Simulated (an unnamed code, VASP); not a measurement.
# CaAl2Si2O8 (glassy CaAl2Si2O8) in two plane-wave programs

One calculation is typed for both programs; each brings its own data sets. How far apart do they land? Of the first pair: The structure shown is the start of the unnamed-code relaxation below; VASP solves that cell, so the two are compared at the walk's first step.

Calculated with the unnamed code; plane waves, with VASP 6.6.1 beside it; PBE.

## 1. Starting point

The cell holds 156 atoms: 24 Al, 12 Ca, 96 O and 24 Si. Cell: a = 12.426 Å, b = 12.478 Å, c = 12.353 Å, α = 90.0°, β = 88.6°, γ = 89.7°. As first built, before any earlier steps moved the atoms or strained the cell (in the runner's words): 156 atoms (24 Al, 12 Ca, 96 O, 24 Si) placed at random at 2.71 g/cm^3, melted at 4500 K for 20 ps at fixed volume with the Morse and Coulomb pair potential with partial charges (Pedone, Malavasi, Menziani, Cormack and Segre, J. Phys. Chem. B 110, 11780 (2006)). Quenched from 4500 K to 300 K at 20 K/ps and fixed volume, held 5 ps. The density is a measured one.

## 2. The unnamed code: relaxation, PBE

The unnamed code runs on its default PAW (the set named soft_2) files.

The two programs are compared at the cell with which this relaxation starts, whose forces are those of its first step.

Contents of input.yaml:

```yaml
crystal:
  lattice:
    - [12.42556, 0.03686, 0.14631]
    - [0.03686, 12.47748, 0.0037]
    - [0.14631, 0.0037, 12.3519]
  atoms:
    - { symbol: Al, position: [0.05512, 0.8709, 0.22245] }
    - { symbol: Al, position: [0.08356, 0.20741, 0.57811] }
    - { symbol: Al, position: [0.58831, 0.526, 0.69071] }
    - { symbol: Al, position: [0.35166, 0.75248, 0.97627] }
    - { symbol: Al, position: [0.14154, 0.4392, 0.61211] }
    - { symbol: Al, position: [0.67105, 0.30885, 0.04682] }
    - { symbol: Al, position: [0.94568, 0.67291, 0.80647] }
    - { symbol: Al, position: [0.82488, 0.00317, 0.57265] }
    - { symbol: Al, position: [0.72652, 0.60833, 0.8464] }
    - { symbol: Al, position: [0.00815, 0.1249, 0.23665] }
    - { symbol: Al, position: [0.12275, 0.77467, 0.98684] }
    - { symbol: Al, position: [0.43664, 0.52643, 0.89607] }
    - { symbol: Al, position: [0.63096, 0.52183, 0.47669] }
    - { symbol: Al, position: [0.46322, 0.26839, 0.17563] }
    - { symbol: Al, position: [0.21124, 0.57563, 0.90603] }
    - { symbol: Al, position: [0.73046, 0.34144, 0.78129] }
    - { symbol: Al, position: [0.79951, 0.10804, 0.84435] }
    - { symbol: Al, position: [0.5575, 0.49192, 0.12682] }
    - { symbol: Al, position: [0.48353, 0.32109, 0.75026] }
    - { symbol: Al, position: [0.3103, 0.12559, 0.28459] }
    - { symbol: Al, position: [0.04874, 0.03593, 0.76081] }
    - { symbol: Al, position: [0.03929, 0.51348, 0.10029] }
    - { symbol: Al, position: [0.52355, 0.75741, 0.81456] }
    - { symbol: Al, position: [0.4688, 0.00788, 0.25532] }
    - { symbol: Ca, position: [0.79924, 0.57557, 0.28323] }
    - { symbol: Ca, position: [0.37096, 0.67873, 0.65294] }
    - { symbol: Ca, position: [0.69392, 0.74539, 0.61908] }
    - { symbol: Ca, position: [0.27113, 0.36827, 0.06641] }
    - { symbol: Ca, position: [0.91564, 0.23306, 0.99793] }
    - { symbol: Ca, position: [0.87048, 0.52823, 0.6299] }
[... 120 atom lines left out ...]
    - { symbol: Si, position: [0.78741, 0.51081, 0.04884] }
    - { symbol: Si, position: [0.15497, 0.66081, 0.27168] }
    - { symbol: Si, position: [0.46581, 0.35856, 0.52153] }
    - { symbol: Si, position: [0.22939, 0.97346, 0.91168] }
    - { symbol: Si, position: [0.50205, 0.95317, 0.01083] }
    - { symbol: Si, position: [0.47418, 0.19414, 0.95189] }
kpoints:
  mp_grid: { grid: [1, 1, 1] }
hamiltonian:
  xc: pbe
scf:
  occupations: { method: gaussian, width: 0.05 }
output:
  forces: true
  eigenvalues: true
  stress: true
relax:
  f_tol: 0.05
  max_steps: 70
```

On the command line:

```console
$ dft run input.yaml --threads 4 --pin off --max-ram 8192MiB --backend cpu --events-out ev --progress --plain --runs-dir out
```

Numbers of over 12 decimals in the logs are rounded to 6 here.

The log of the run:

```text
Warning: output.stress: scf.convergence.dr2_threshold = 1e-7 eV (the SCF's general default) is looser than the 1.08e-8 eV advised for a printed stress (1e-10 eV for each atom of the cell: 156, of which 108 are counted). What an SCF threshold leaves in a stress goes as its square root, and in the free energy as the threshold itself, and one threshold admits the most on a small cell: [figures from the program's tests c [...]
Engine: dft, aarch64-unknown-linux-gnu
Pseudopotentials: kind: paw
Pseudopotential: Al, paw, valence charge 3, recommended cutoff 420 eV (normal), Al.paw
Pseudopotential: Ca, paw, valence charge 10, recommended cutoff 420 eV (normal), Ca.paw
Pseudopotential: O, paw, valence charge 6, recommended cutoff 420 eV (normal), O.paw
Pseudopotential: Si, paw, valence charge 4, recommended cutoff 420 eV (normal), Si.paw
Functional definition: PBE
  parameter kappa = 0.804
  parameter beta = 0.066725
  exchange = pbe_x(kappa = kappa, mu = beta*pi^2/3)
  correlation = pbe_c(beta = beta)
Crystal: 156 atoms, lattice volume = 1914.751 Å³
Basis set: ecut = 420 eV, 37449 PW (Γ), exchange–correlation on 180×180×180 points (8 copies of the dense FFT grid, shifted against one another)
Bands: 588, of which v1, the nominal top of the filled ones, is band 432 counted from 1 (431 counted from 0)
Symmetry: 1 space group operations
Space group: P1 (ITA 1), of the structure as read, at distance tolerance 1.2e-4 Å
k-points: 1
Non-local potential: Al, projectors of the file, l = 0: 2, l = 1: 2, l = 2: 1
Non-local potential: Ca, projectors of the file, l = 0: 3, l = 1: 2, l = 2: 2
Non-local potential: O, projectors of the file, l = 0: 2, l = 1: 2, l = 2: 1
Non-local potential: Si, projectors of the file, l = 0: 2, l = 1: 2, l = 2: 2
PAW form: soft (Blöchl's): semilocal exchange-correlation on the pseudo side does not see the compensation charge
PAW one-centre angular grid: Al, 110 points (default); XC on 64 Gauss nodes
PAW one-centre angular grid: Ca, 110 points (default); XC on 64 Gauss nodes
PAW one-centre angular grid: O, 110 points (default); XC on 64 Gauss nodes
PAW one-centre angular grid: Si, 110 points (default); XC on 64 Gauss nodes
Initial density: superposition of atomic densities (neutral atoms: chi_scale 0, normalization atom), corrected by the library's trained network
Initial wavefunctions: pseudopotential atomic-orbital guess
Functional: x = pbe(κ = 0.804, μ = 0.219515), c = pbe(β = 0.066725)
SCF iter   1: F=—  HF=-104639.931649 eV  |F-HF|=—  |Δ(HF+E_count)|=         —  Δρ=2.06e-3  dr2=1.12e-1  ethr=1.77e-3  ⟨swp⟩=6.0  Hψ=2625  notcnv=0  defer=140
preconditioner: auto → Resta (q_TF=auto, 2.389 Å⁻¹)  ε∞=3.3  [insulator: Δε(μ)=4.224 eV  Ē_g=16.122 eV  σ=0.050 eV  W_gap=1.00  n_scr=452 (ndim 8)  ℏωp=24.6 eV  f_vac=0.090  D(μ)=0.00/eV (n_scr^D=0)  ε∞_Penn≈3.3]
SCF iter   2: F=—  HF=-104639.929946 eV  |F-HF|=—  |Δ(HF+E_count)|=   1.70e-3  Δρ=1.15e-3  dr2=2.99e-2  ethr=1.29e-5  ⟨swp⟩=2.0  Hψ=1097  notcnv=0  defer=140
SCF iter   3: F=—  HF=-104639.937384 eV  |F-HF|=—  |Δ(HF+E_count)|=   7.44e-3  Δρ=5.14e-4  dr2=8.23e-3  ethr=3.46e-6  ⟨swp⟩=2.0  Hψ=738  notcnv=0  defer=140
SCF iter   4: F=—  HF=-104639.937762 eV  |F-HF|=—  |Δ(HF+E_count)|=   3.78e-4  Δρ=1.58e-4  dr2=7.05e-4  ethr=9.53e-7  ⟨swp⟩=2.0  Hψ=731  notcnv=0  defer=140
SCF iter   5: F=—  HF=-104639.937790 eV  |F-HF|=—  |Δ(HF+E_count)|=   2.85e-5  Δρ=8.85e-5  dr2=1.52e-4  ethr=8.16e-8  ⟨swp⟩=2.0  Hψ=885  notcnv=0  defer=151
SCF iter   6: F=-104639.937800 eV  HF=-104639.937818 eV  |F-HF|=1.79e-5  |Δ(HF+E_count)|=   2.76e-5  Δρ=4.89e-5  dr2=3.84e-5  ethr=7.23e-9  ⟨swp⟩=14.0  Hψ=3985  notcnv=0
SCF 1 converged in 6 iterations: F = -104639.937800 eV  dr2 = 3.84e-5
  greatest PAW one-centre occupation: 0.995 electrons in one spin orbital (limit 2), on the Ca atom at site 27 (counted from 0), in its partial waves of l = 0
[...]
- { symbol: O, position: [0.027769, 0.475719, 0.533047] }
    - { symbol: O, position: [0.556259, 0.995812, 0.359864] }
    - { symbol: O, position: [0.807754, 0.907557, 0.120667] }
    - { symbol: O, position: [0.211991, 0.565148, 0.597779] }
    - { symbol: O, position: [0.196730, 0.764929, 0.607477] }
    - { symbol: O, position: [0.788615, 0.245914, 0.869999] }
    - { symbol: O, position: [0.699547, 1.003640, 0.517276] }
    - { symbol: O, position: [0.476323, 0.460175, 0.766786] }
    - { symbol: O, position: [0.801429, 0.617277, 0.965610] }
    - { symbol: O, position: [0.689489, 0.488194, 0.787965] }
    - { symbol: O, position: [0.063194, 0.00557714, 0.301864] }
    - { symbol: O, position: [0.701142, 0.558932, 0.588183] }
    - { symbol: O, position: [0.444160, 0.144389, 0.240328] }
    - { symbol: O, position: [0.409734, 0.238608, 0.840026] }
    - { symbol: O, position: [0.127355, 0.902263, 0.473361] }
    - { symbol: O, position: [0.602581, 0.627685, 0.395810] }
    - { symbol: O, position: [0.047243, 0.110540, 0.091901] }
    - { symbol: O, position: [0.806219, 0.067597, 0.986580] }
    - { symbol: O, position: [0.617229, 0.285517, 0.728647] }
    - { symbol: O, position: [0.178772, 0.389371, 0.347372] }
    - { symbol: O, position: [0.677201, 0.079706, 0.162802] }
    - { symbol: O, position: [0.694941, 0.029908, 0.796026] }
    - { symbol: O, position: [0.102534, 0.618814, 0.384389] }
    - { symbol: O, position: [0.303992, 0.219242, 0.396799] }
[...]
- { symbol: O, position: [0.981092, 0.456445, 0.322301] }
    - { symbol: O, position: [0.895558, 0.501231, 0.112130] }
    - { symbol: O, position: [0.360974, 0.350799, 0.236101] }
    - { symbol: O, position: [0.828237, 0.352163, 0.679780] }
    - { symbol: O, position: [0.421047, 0.289951, 0.619315] }
    - { symbol: O, position: [0.253760, 0.038549, 0.026585] }
    - { symbol: O, position: [0.698776, 0.426158, 0.385314] }
    - { symbol: O, position: [0.546310, 0.658707, 0.696464] }
    - { symbol: Si, position: [0.729619, 0.00199433, 0.068728] }
    - { symbol: Si, position: [0.814778, 0.840809, 0.240760] }
    - { symbol: Si, position: [0.000735839, 0.543035, 0.423222] }
    - { symbol: Si, position: [0.159118, 0.889844, 0.602107] }
    - { symbol: Si, position: [0.177846, 0.138422, 0.070570] }
    - { symbol: Si, position: [0.840665, 0.250872, 0.598076] }
    - { symbol: Si, position: [0.070161, 0.367666, 0.276971] }
    - { symbol: Si, position: [0.521389, 0.728600, 0.412847] }
    - { symbol: Si, position: [0.765178, 0.165568, 0.212886] }
    - { symbol: Si, position: [0.653987, 0.937071, 0.414759] }
    - { symbol: Si, position: [0.300788, 0.344242, 0.354848] }
    - { symbol: Si, position: [0.374444, 0.952538, 0.704925] }
    - { symbol: Si, position: [0.735230, 0.902480, 0.785582] }
    - { symbol: Si, position: [0.056041, 0.00929451, 0.439016] }
    - { symbol: Si, position: [0.143987, 0.657334, 0.667266] }
    - { symbol: Si, position: [0.407494, 0.659917, 0.217604] }
    - { symbol: Si, position: [0.025642, 0.445593, 0.847726] }
    - { symbol: Si, position: [0.674763, 0.299877, 0.410582] }
    - { symbol: Si, position: [0.784798, 0.514439, 0.044594] }
    - { symbol: Si, position: [0.156627, 0.662217, 0.270264] }
    - { symbol: Si, position: [0.461822, 0.361272, 0.515908] }
    - { symbol: Si, position: [0.234644, 0.971983, 0.915246] }
    - { symbol: Si, position: [0.498780, 0.948435, 0.011058] }
    - { symbol: Si, position: [0.468452, 0.191703, 0.949443] }
```

Wall time 6.7 min (4 threads of Arm Neoverse V2, shared host); peak memory 3.1 GiB.

The column dr2 measures how far the density is from self-consistency, as an energy; F and HF (Harris–Foulkes) agree once it is small.

## 3. VASP: single point, PBE, start cell, pair 1

The same cell, functional, mesh and smearing now go to VASP, with its own data sets.

Lines of VASP's logs that name or quote its potential files are left out.

Contents of INCAR:

```
SYSTEM = CaAl2Si2O8
PREC = Accurate
ENCUT = 520
EDIFF = 1E-06
NELM = 120
ISMEAR = 0
SIGMA = 0.05
LREAL = Auto
ALGO = Normal
GGA = PE
NBANDS = 541
LORBIT = 11
LWAVE = .FALSE.
LCHARG = .FALSE.
ISIF = 2
LASPH = .TRUE.
GGA_COMPAT = .FALSE.
EFERMI = MIDGAP
```

Contents of POSCAR:

```
CaAl2Si2O8
1.0
   12.4255600000      0.0368600000      0.1463100000
    0.0368600000     12.4774800000      0.0037000000
    0.1463100000      0.0037000000     12.3519000000
Al Ca O Si
24 12 96 24
Direct
    0.0551163526      0.8709006415      0.2224527072
    0.0835592859      0.2074121524      0.5781140566
    0.5883078005      0.5260003902      0.6907098086
    0.3516562550      0.7524777246      0.9762680240
    0.1415431356      0.4392006960      0.6121135842
    0.6710495111      0.3088517788      0.0468167646
    0.9456798463      0.6729129839      0.8064708914
    0.8248802347      0.0031718035      0.5726487453
    0.7265218016      0.6083270601      0.8464002935
    0.0081503240      0.1248989366      0.2366474308
    0.1227518779      0.7746695687      0.9868420158
    0.4366396260      0.5264276123      0.8960700357
    0.6309591399      0.5218264493      0.4766921373
    0.4632234651      0.2683935988      0.1756274515
    0.2112436964      0.5756339625      0.9060276629
    0.7304623297      0.3414378842      0.7812937877
    0.7995117096      0.1080431228      0.8443497504
    0.5574969970      0.4919167503      0.1268236079
    0.4835269958      0.3210905747      0.7502624803
    0.3102984816      0.1255870106      0.2845906749
    0.0487432157      0.0359277941      0.7608088996
    0.0392899643      0.5134835484      0.1002883440
    0.5235500968      0.7574115977      0.8145626958
    0.4687960850      0.0078762293      0.2553195300
    0.7992432511      0.5755723064      0.2832303615
    0.3709571938      0.6787276478      0.6529371158
    0.6939202096      0.7453934212      0.6190800264
    0.2711273722      0.3682683149      0.0664083065
    0.9156369560      0.2330564560      0.9979331802
    0.8704773446      0.5282303452      0.6299019590
[... 120 atom lines left out ...]
    0.7874112234      0.5108078958      0.0488430019
    0.1549702971      0.6608131268      0.2716813840
    0.4658122527      0.3585580173      0.5215327476
    0.2293925393      0.9734635029      0.9116764030
    0.5020523080      0.9531695716      0.0108337988
    0.4741817233      0.1941417404      0.9518862805
```

Contents of KPOINTS:

```
Automatic mesh
0
Gamma
1 1 1
0 0 0
```

The projector-augmented-wave data sets are Al, Ca_sv, O and Si (PBE family, release 64).

On the command line:

```console
$ export OMP_NUM_THREADS=3
$ mpirun -np 1 vasp_gam
```

The log of the run:

```text
[banner, memory and clock lines left out]
running    1 mpi-ranks, on    1 nodes
[...]
Offloading initialized ...    1 GPUs detected
[...]
LDA part: xc-table for (Slater+PW92), standard interpolation
 POSCAR, INCAR and KPOINTS ok, starting setup
[...]
entering main loop
       N       E                     dE             d eps       ncg     rms          rms(c)
DAV:   1     0.941295864135E+04    0.94130E+04   -0.51112E+05  1082   0.161E+03
DAV:   2    -0.385259693775E+03   -0.97982E+04   -0.94540E+04  1319   0.428E+02
DAV:   3    -0.130124322098E+04   -0.91598E+03   -0.91001E+03  1268   0.143E+02
DAV:   4    -0.133228182151E+04   -0.31039E+02   -0.30910E+02  1380   0.253E+01
[...]
DAV:  18    -0.116304691664E+04   -0.45443E-05   -0.13582E-04  1276   0.205E-02    0.161E-02
DAV:  19    -0.116304691621E+04    0.42722E-06   -0.14935E-05  1252   0.601E-03    0.115E-02
DAV:  20    -0.116304691568E+04    0.52753E-06   -0.25131E-06   852   0.319E-03
   1 F= -.11630469E+04 E0= -.11630469E+04  d E =0.000000E+00
```

From OUTCAR (step 3):

```text
  FREE ENERGIE OF THE ION-ELECTRON SYSTEM (eV)
  ---------------------------------------------------
  free  energy   TOTEN  =     -1163.0469156833 eV

  energy  without entropy=    -1163.0469156833  energy(sigma->0) =    -1163.04691568

[... 2 further parts left out ...]
[key lines of the parts left out:]
E-fermi :   4.9280
```

The run ends at a pressure of 11.08 GPa, with forces up to 1.4 eV/Å.

[end of part 1 of 2]

[Lines on the potential files, build, host, timing and source positions are cut from VASP's logs without a mark.]

[Logs are printed without paths, hosts, clocks, repeated set-up lines and the standing remarks that a program may print on its own settings, such as how far it seeks lower states.]

[Hosts, paths, dates, database ids (printed as entryN), source tags and the programs' standing remarks are cut or masked in the printed files.]

[VASP runs that did not converge can be left out without a line of their own.]
